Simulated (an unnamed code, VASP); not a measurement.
# TaSe2 in two plane-wave programs, part 2 of 2

Wanted: the spread between two codes on one cell, functional and k mesh. The structure shown comes from an earlier run, which isn't shown and may have moved the atoms alone.

VASP 6.6.1 and the unnamed code.

So far: The structure; the unnamed code: elastic constants, LDA.

## (3) VASP: elastic constants, LDA

Level of this step: LDA; plane waves and PAW (Ta_pv, Se) (VASP).

The same cell, functional (in two slightly different forms), mesh and smearing now go to VASP, with its own data sets.

Lines of VASP's logs that name or quote its potential files are left out.

Contents of INCAR:

```
SYSTEM = TaSe2
PREC = Accurate
ENCUT = 500
EDIFF = 1E-08
NELM = 120
ISMEAR = 1
SIGMA = 0.25
LREAL = .FALSE.
ALGO = Normal
GGA = CA
NBANDS = 29
LASPH = .TRUE.
LORBIT = 11
LWAVE = .FALSE.
LCHARG = .FALSE.
ISIF = 3
IBRION = 6
NFREE = 2
POTIM = 0.015
NSW = 1
GGA_COMPAT = .FALSE.
KPAR = 2
```

Contents of POSCAR:

```
TaSe2
1.0
    3.3950882018      0.0000000000      0.0000000000
   -1.6975441009      2.9402326309      0.0000000000
    0.0000000000      0.0000000000     12.1927822661
Ta Se
2 4
Direct
    0.0000000000      0.0000000000      0.2500000000
    0.0000000000      0.0000000000      0.7500000000
    0.3333333333      0.6666666667      0.1140902232
    0.6666666667      0.3333333333      0.6140902232
    0.3333333333      0.6666666667      0.3859097768
    0.6666666667      0.3333333333      0.8859097768
```

Contents of KPOINTS:

```
Automatic mesh
0
Gamma
9 9 2
0 0 0
```

The projector-augmented-wave data sets are Ta_pv and Se (LDA family, release 64).

Command:

```bash
$ mpirun -np 2 vasp_std
```

Numbers of over 12 decimals in the logs are rounded to 6 here.

The program printed:

```text
[banner, memory and clock lines left out]
running    2 mpi-ranks, on    1 nodes
 distrk:  each k-point on    1 cores,    2 groups
 distr:  one band on    1 cores,    1 groups

 POSCAR found type information on POSCAR TaSe
 POSCAR found :  2 types and       6 ions
 LDA part: xc-table for (Slater(with rela. corr.)+CA(PZ))
 , standard interpolation
 POSCAR, INCAR and KPOINTS ok, starting setup
 FFT: planning ... GRIDC
 FFT: planning ... GRID_SOFT
 FFT: planning ... GRID
 WAVECAR not read
 entering main loop
       N       E                     dE             d eps       ncg     rms          rms(c)
DAV:   1     0.339547549556E+03    0.33955E+03   -0.22845E+04  1424   0.144E+03
DAV:   2    -0.283123990979E+02   -0.36786E+03   -0.35722E+03  1704   0.342E+02
DAV:   3    -0.489953570262E+02   -0.20683E+02   -0.20267E+02  1731   0.732E+01
DAV:   4    -0.494199030920E+02   -0.42455E+00   -0.42143E+00  1736   0.103E+01
DAV:   5    -0.494288342136E+02   -0.89311E-02   -0.89191E-02  1770   0.132E+00    0.230E+01
DAV:   6    -0.476754746943E+02    0.17534E+01   -0.85889E+00  1690   0.144E+01    0.109E+01
DAV:   7    -0.474775164304E+02    0.19796E+00   -0.32192E+00  1688   0.704E+00    0.419E+00
DAV:   8    -0.473387826067E+02    0.13873E+00   -0.55103E-01  1768   0.388E+00    0.760E-01
DAV:   9    -0.473385708814E+02    0.21173E-03   -0.36313E-02  1730   0.908E-01    0.308E-01
DAV:  10    -0.473373366789E+02    0.12342E-02   -0.11042E-02  1761   0.593E-01    0.153E-01
DAV:  11    -0.473372844400E+02    0.52239E-04   -0.24639E-03  1754   0.256E-01    0.119E-01
DAV:  12    -0.473372153860E+02    0.69054E-04   -0.13215E-04  1709   0.700E-02    0.623E-02
DAV:  13    -0.473371946189E+02    0.20767E-04   -0.12421E-04  1770   0.550E-02    0.829E-03
DAV:  14    -0.473371949332E+02   -0.31431E-06   -0.33672E-06  1693   0.106E-02    0.420E-03
DAV:  15    -0.473371949847E+02   -0.51486E-07   -0.18329E-07  1884   0.177E-03    0.253E-03
DAV:  16    -0.473371949365E+02    0.48157E-07   -0.14765E-07  1770   0.201E-03    0.446E-04
DAV:  17    -0.473371949349E+02    0.15916E-08   -0.13908E-08  1078   0.549E-04
   1 F= -.47337195E+02 E0= -.47334569E+02  d E =-.787788E-02
[... from here on, the cycles between the ionic steps are left out ...]
   2 F= -.47325795E+02 E0= -.47323753E+02  d E =-.612774E-02
   3 F= -.47312602E+02 E0= -.47309601E+02  d E =-.900359E-02
  15 F= -.47335582E+02 E0= -.47332937E+02  d E =-.793726E-02
  16 F= -.47334915E+02 E0= -.47332283E+02  d E =-.789477E-02
  17 F= -.47334915E+02 E0= -.47332283E+02  d E =-.789457E-02
  18 F= -.47336463E+02 E0= -.47333833E+02  d E =-.789170E-02
  19 F= -.47336463E+02 E0= -.47333833E+02  d E =-.789172E-02
  20 F= -.47334517E+02 E0= -.47332110E+02  d E =-.722189E-02
 Finite differences progress:
  Degree of freedom:  10/ 10
  Displacement:        1/  2
  Total:              19/ 20
 bond charge predicted
       N       E                     dE             d eps       ncg     rms          rms(c)
DAV:   1    -0.473345632185E+02   -0.46073E-04   -0.80033E-01  1456   0.334E+00    0.454E-01
DAV:   2    -0.473398170142E+02   -0.52538E-02   -0.71863E-02  1648   0.876E-01    0.312E-01
DAV:   3    -0.473373844069E+02    0.24326E-02   -0.47395E-02  1836   0.515E-01    0.205E-01
DAV:   4    -0.473368834950E+02    0.50091E-03   -0.28463E-03  1782   0.171E-01    0.955E-02
DAV:   5    -0.473368689709E+02    0.14524E-04   -0.20743E-04  1643   0.684E-02    0.243E-02
DAV:   6    -0.473368693563E+02   -0.38542E-06   -0.20781E-05  1655   0.223E-02    0.120E-02
DAV:   7    -0.473368680819E+02    0.12744E-05   -0.33390E-06  1728   0.888E-03    0.646E-03
DAV:   8    -0.473368677468E+02    0.33511E-06   -0.26599E-06  1650   0.688E-03    0.170E-03
DAV:   9    -0.473368677512E+02   -0.44561E-08   -0.25015E-07  1622   0.226E-03    0.114E-03
DAV:  10    -0.473368677490E+02    0.22915E-08   -0.11817E-08  1055   0.554E-04
  21 F= -.47336868E+02 E0= -.47334022E+02  d E =-.853643E-02
 Finite differences progress:
  Degree of freedom:  10/ 10
  Displacement:        2/  2
  Total:              20/ 20
```

OUTCAR, selected parts (step 3):

```text
ion  position               nearest neighbor table
   1  0.000  0.000  0.250-   3 2.57   5 2.57   3 2.57   5 2.57   3 2.57   5 2.57
   2  0.000  0.000  0.750-   4 2.57   6 2.57   4 2.57   6 2.57   4 2.57   6 2.57
   3  0.333  0.667  0.114-   1 2.57   1 2.57   1 2.57
   4  0.667  0.333  0.614-   2 2.57   2 2.57   2 2.57
   5  0.333  0.667  0.386-   1 2.57   1 2.57   1 2.57
   6  0.667  0.333  0.886-   2 2.57   2 2.57   2 2.57

  LATTYP: Found a hexagonal cell.
 ALAT       =     3.3950882018
 C/A-ratio  =     3.5913005911

 Subroutine GETGRP returns: Found 24 space group operations
 (whereof 12 operations were pure point group operations)

The static configuration has the point symmetry D_3d.
 The point group associated with its full space group is D_6h.

 Found     24 irreducible k-points:

   k-points           NKPTS =     24   k-points in BZ     NKDIM =     24   number of bands    NBANDS=     29

   dimension x,y,z NGX =    28 NGY =   28 NGZ =   90
   dimension x,y,z NGXF=    56 NGYF=   56 NGZF=  180

   ENCUT  =  500.0 eV  36.75 Ry    6.06 a.u.   6.19  6.19 22.23*2*pi/ulx,y,z

   NELECT =      46.0000    total number of electrons

 k-points in reciprocal lattice and weights: Automatic mesh
   0.00000000  0.00000000  0.00000000       0.006
   0.11111111  0.00000000  0.00000000       0.037
   0.22222222  0.00000000  0.00000000       0.037
   0.33333333  0.00000000  0.00000000       0.037
   0.44444444  0.00000000  0.00000000       0.037
   0.11111111  0.11111111  0.00000000       0.037
   0.22222222  0.11111111  0.00000000       0.074
   0.33333333  0.11111111  0.00000000       0.074
   0.44444444  0.11111111  0.00000000       0.037
[...]
0.33333333  0.22222222  0.50000000       0.074
   0.33333333  0.33333333  0.50000000       0.012

 average (electrostatic) potential at core
       1 -38.3081       2 -38.2942       3 -59.1912       4 -59.2003       5 -59.2108
       6 -59.2046

 E-fermi :   4.8790

 k-point     1 :       0.0000    0.0000    0.0000
  band No.  band energies     occupation
    ...
     17       2.8969      2.00000
     18       3.9320      2.00000
     19       3.9320      2.00000
     20       4.0121      2.00001
     21       4.0121      2.00001
     22       5.0109      0.23020
     23       5.1654     -0.06877
     24       6.2995     -0.00000
     25       7.9351     -0.00000
     26       7.9351     -0.00000
    ...

 k-point     2 :       0.1111    0.0000    0.0000
  band No.  band energies     occupation
    ...
     17       3.0573      2.00000
     18       3.4007      2.00000
     19       3.5965      2.00000
     20       3.7540      2.00000
     21       3.7635      2.00000
     22       4.9877      0.33574
     23       5.0282      0.16298
     24       5.8294     -0.00000
     25       7.6575     -0.00000
     26       7.8764     -0.00000
    ...

 k-point     3 :       0.2222    0.0000    0.0000
  band No.  band energies     occupation
    ...
     19       3.1884      2.00000
     20       3.2579      2.00000
     21       3.4677      2.00000
     22       4.6138      2.06071
     23       4.6599      2.01419
     24       5.0358      0.13638
     25       7.1016     -0.00000
     26       7.6041     -0.00000
     27       7.9164     -0.00000
     28       8.0733     -0.00000
    ...

 Eigenvectors and eigenvalues of the dynamical matrix
 ----------------------------------------------------

   1 f  =    8.177271 THz    51.379310 2PiTHz  272.764407 cm-1    33.818461 meV
             X         Y         Z           dx          dy          dz
      0.000000  0.000000  3.048196    -0.000000   -0.000000    0.462438
      0.000000  0.000000  9.144587    -0.000000   -0.000000   -0.462438
     -0.000000  1.960155  1.391077     0.000000    0.000000   -0.378253
      1.697544  0.980078  7.487468     0.000000    0.000000    0.378253
     -0.000000  1.960155  4.705314     0.000000    0.000000   -0.378253
      1.697544  0.980078 10.801705     0.000000    0.000000    0.378253

   2 f  =    7.335147 THz    46.088089 2PiTHz  244.674175 cm-1    30.335718 meV
             X         Y         Z           dx          dy          dz
      0.000000  0.000000  3.048196    -0.000000   -0.000000    0.482873
      0.000000  0.000000  9.144587    -0.000000   -0.000000    0.482873
     -0.000000  1.960155  1.391077     0.000000    0.000000   -0.365262
      1.697544  0.980078  7.487468     0.000000    0.000000   -0.365262
     -0.000000  1.960155  4.705314     0.000000    0.000000   -0.365262
      1.697544  0.980078 10.801705     0.000000    0.000000   -0.365262

   3 f  =    7.101534 THz    44.620252 2PiTHz  236.881667 cm-1    29.369570 meV
             X         Y         Z           dx          dy          dz
      0.000000  0.000000  3.048196    -0.000000   -0.000000   -0.000000
      0.000000  0.000000  9.144587    -0.000000   -0.000000   -0.000000
     -0.000000  1.960155  1.391077     0.000000    0.000000   -0.500000
      1.697544  0.980078  7.487468     0.000000    0.000000   -0.500000
     -0.000000  1.960155  4.705314     0.000000    0.000000    0.500000
      1.697544  0.980078 10.801705     0.000000    0.000000    0.500000

   4 f  =    6.885930 THz    43.265573 2PiTHz  229.689896 cm-1    28.477905 meV
             X         Y         Z           dx          dy          dz
      0.000000  0.000000  3.048196     0.000000   -0.000000   -0.000000
      0.000000  0.000000  9.144587     0.000000   -0.000000   -0.000000
     -0.000000  1.960155  1.391077    -0.000000    0.000000    0.500000
      1.697544  0.980078  7.487468    -0.000000    0.000000   -0.500000
     -0.000000  1.960155  4.705314    -0.000000    0.000000   -0.500000
      1.697544  0.980078 10.801705    -0.000000    0.000000    0.500000

   5 f  =    6.490461 THz    40.780770 2PiTHz  216.498479 cm-1    26.842378 meV
             X         Y         Z           dx          dy          dz
      0.000000  0.000000  3.048196    -0.000003   -0.482710   -0.000000
      0.000000  0.000000  9.144587    -0.000003   -0.482710   -0.000000
     -0.000000  1.960155  1.391077     0.000003    0.365370    0.000000
      1.697544  0.980078  7.487468     0.000003    0.365370    0.000000
     -0.000000  1.960155  4.705314     0.000003    0.365370    0.000000
      1.697544  0.980078 10.801705     0.000003    0.365370   -0.000000

   6 f  =    6.490461 THz    40.780770 2PiTHz  216.498479 cm-1    26.842378 meV
             X         Y         Z           dx          dy          dz
      0.000000  0.000000  3.048196    -0.482710    0.000003   -0.000000
      0.000000  0.000000  9.144587    -0.482710    0.000003   -0.000000
     -0.000000  1.960155  1.391077     0.365370   -0.000003    0.000000
      1.697544  0.980078  7.487468     0.365370   -0.000003    0.000000
     -0.000000  1.960155  4.705314     0.365370   -0.000003   -0.000000
      1.697544  0.980078 10.801705     0.365370   -0.000003    0.000000

   7 f  =    6.376689 THz    40.065917 2PiTHz  212.703440 cm-1    26.371854 meV
             X         Y         Z           dx          dy          dz
      0.000000  0.000000  3.048196     0.000004    0.479562   -0.000000
      0.000000  0.000000  9.144587    -0.000004   -0.479562    0.000000
     -0.000000  1.960155  1.391077    -0.000003   -0.367437   -0.000000
      1.697544  0.980078  7.487468     0.000003    0.367437   -0.000000
     -0.000000  1.960155  4.705314    -0.000003   -0.367437    0.000000
      1.697544  0.980078 10.801705     0.000003    0.367437   -0.000000

   8 f  =    6.376689 THz    40.065917 2PiTHz  212.703440 cm-1    26.371854 meV
             X         Y         Z           dx          dy          dz
      0.000000  0.000000  3.048196     0.479562   -0.000004   -0.000000
      0.000000  0.000000  9.144587    -0.479562    0.000004   -0.000000
     -0.000000  1.960155  1.391077    -0.367437    0.000003    0.000000
      1.697544  0.980078  7.487468     0.367437   -0.000003    0.000000
     -0.000000  1.960155  4.705314    -0.367437    0.000003   -0.000000
      1.697544  0.980078 10.801705     0.367437   -0.000003    0.000000

   9 f  =    4.262393 THz    26.781407 2PiTHz  142.178138 cm-1    17.627834 meV
             X         Y         Z           dx          dy          dz
      0.000000  0.000000  3.048196    -0.000000    0.000000    0.000000
      0.000000  0.000000  9.144587     0.000000    0.000000    0.000000
     -0.000000  1.960155  1.391077     0.000005   -0.500000    0.000000
      1.697544  0.980078  7.487468    -0.000005    0.500000    0.000000
     -0.000000  1.960155  4.705314    -0.000005    0.500000    0.000000
      1.697544  0.980078 10.801705     0.000005   -0.500000    0.000000

  10 f  =    4.262393 THz    26.781407 2PiTHz  142.178138 cm-1    17.627834 meV
             X         Y         Z           dx          dy          dz
      0.000000  0.000000  3.048196     0.000000   -0.000000    0.000000
      0.000000  0.000000  9.144587    -0.000000    0.000000    0.000000
     -0.000000  1.960155  1.391077    -0.500000   -0.000005   -0.000000
      1.697544  0.980078  7.487468     0.500000    0.000005   -0.000000
     -0.000000  1.960155  4.705314     0.500000    0.000005    0.000000
      1.697544  0.980078 10.801705    -0.500000   -0.000005   -0.000000

  11 f  =    4.204584 THz    26.418183 2PiTHz  140.249841 cm-1    17.388756 meV
             X         Y         Z           dx          dy          dz
      0.000000  0.000000  3.048196    -0.000000    0.000000    0.000000
      0.000000  0.000000  9.144587    -0.000000   -0.000000   -0.000000
     -0.000000  1.960155  1.391077     0.000004   -0.500000    0.000000
      1.697544  0.980078  7.487468     0.000004   -0.500000   -0.000000
     -0.000000  1.960155  4.705314    -0.000004    0.500000    0.000000
      1.697544  0.980078 10.801705    -0.000004    0.500000   -0.000000

  12 f  =    4.204584 THz    26.418183 2PiTHz  140.249841 cm-1    17.388756 meV
             X         Y         Z           dx          dy          dz
      0.000000  0.000000  3.048196     0.000000   -0.000000   -0.000000
      0.000000  0.000000  9.144587     0.000000    0.000000    0.000000
     -0.000000  1.960155  1.391077    -0.500000   -0.000004   -0.000000
      1.697544  0.980078  7.487468    -0.500000   -0.000004    0.000000
     -0.000000  1.960155  4.705314     0.500000    0.000004    0.000000
      1.697544  0.980078 10.801705     0.500000    0.000004    0.000000

  13 f  =    1.357443 THz     8.529065 2PiTHz   45.279417 cm-1     5.613930 meV
             X         Y         Z           dx          dy          dz
      0.000000  0.000000  3.048196    -0.000000   -0.000000   -0.534931
      0.000000  0.000000  9.144587     0.000000   -0.000000    0.534931
     -0.000000  1.960155  1.391077    -0.000000   -0.000000   -0.326993
      1.697544  0.980078  7.487468     0.000000   -0.000000    0.326993
     -0.000000  1.960155  4.705314    -0.000000   -0.000000   -0.326993
      1.697544  0.980078 10.801705     0.000000   -0.000000    0.326993
    [... 43 further lines ...]
     -0.000000  1.960155  4.705314     0.000000    0.000000    0.341443
      1.697544  0.980078 10.801705     0.000000    0.000000    0.341443

 ELASTIC MODULI CONTR FROM IONIC RELAXATION (kBar)
 Direction    XX          YY          ZZ          XY          YZ          ZX
 --------------------------------------------------------------------------------
 XX        -409.7074   -234.8147   -745.8899      0.0000      0.0000     -0.0000
 YY        -234.8147   -409.7074   -745.8899      0.0000     -0.0000      0.0000
 ZZ        -745.8899   -745.8899  -1726.4008      0.0000     -0.0000     -0.0000
 XY           0.0000      0.0000      0.0000    -87.4464      0.0000      0.0000
 YZ           0.0000     -0.0000     -0.0000      0.0000   -635.5564      0.0000
 ZX          -0.0000      0.0000     -0.0000      0.0000      0.0000   -635.5565
 --------------------------------------------------------------------------------

 TOTAL ELASTIC MODULI (kBar)
 Direction    XX          YY          ZZ          XY          YZ          ZX
 --------------------------------------------------------------------------------
 XX        1690.6265    506.3495    169.4158      0.0000      0.0000     -0.0000
 YY         506.3495   1690.6265    169.4158      0.0000     -0.0000      0.0000
 ZZ         169.4158    169.4158    589.7480      0.0000     -0.0000     -0.0000
 XY           0.0000      0.0000      0.0000    592.1385      0.0000      0.0000
 YZ           0.0000     -0.0000     -0.0000      0.0000    204.5495      0.0000
 ZX          -0.0000      0.0000     -0.0000      0.0000      0.0000    204.5494
 --------------------------------------------------------------------------------

 total charge
# of ion       s       p       d       tot
------------------------------------------
    1        0.293   6.187   2.391   8.871
    2        0.293   6.187   2.391   8.871
    3        1.474   2.376   0.061   3.911
    4        1.474   2.376   0.061   3.911
    5        1.474   2.376   0.061   3.911
    6        1.474   2.376   0.061   3.911
--------------------------------------------------
tot          6.482  21.877   5.029  33.388

[... 3 further parts left out ...]
```

Levels, forces or a CONTCAR printed for this step are those of its last displaced cell, not of the structure at rest.

## (4) Comparison

Known differences besides the potentials themselves: the two LDA forms differ slightly; the data sets hold 90 valence electrons in the unnamed code (on its default PAW (the set named soft_2) files) and 46 in VASP; the cutoff is 420 eV in the unnamed code and 500 eV in VASP; VASP's log shows a relativistic correction to its local exchange, the unnamed code's none; VASP takes each elastic constant from one size of strain, the unnamed code from those that its log lists. Total energies have different zeros and are not compared.

The two programs side by side:

```tsv
quantity	unnamed code	VASP	difference
C11 (GPa)	168.7	169.1	-0.23 %
C22 (GPa)	168.7	169.1	-0.23 %
C33 (GPa)	57.8	59.0	-1.99 %
C12 (GPa)	50.7	50.6	+0.14 %
C13 (GPa)	16.6	16.9	-2.07 %
C23 (GPa)	16.6	16.9	-2.07 %
C44 (GPa)	20.2	20.4	-1.05 %
C55 (GPa)	20.2	20.4	-1.05 %
C66 (GPa)	59.0	59.2	-0.37 %
```

## (5) What came out

| Quantity | Value |
| --- | --- |
| difference in C13 (elastic constants, LDA) | -2.1 % |

In words: The difference in C13 is -2.1 % (elastic constants, LDA), within the 5 % picked in this series as the mark of a large difference. The data sets hold unlike numbers of valence electrons (90 in the unnamed code and 46 in VASP), so part of the differences may come from the potentials. Such differences can come from data sets, numerical settings and the points named under the comparisons, not from the functional's error against experiment.

[Lines on the potential files, build, host, timing and source positions are cut from VASP's logs without a mark.]

[Logs are printed without paths, hosts, clocks, repeated set-up lines and the standing remarks that a program may print on its own settings, such as how far it seeks lower states.]

[Hosts, paths, dates, database ids (printed as entryN), source tags and the programs' standing remarks are cut or masked in the printed files.]

[VASP runs that did not converge can be left out without a line of their own.]
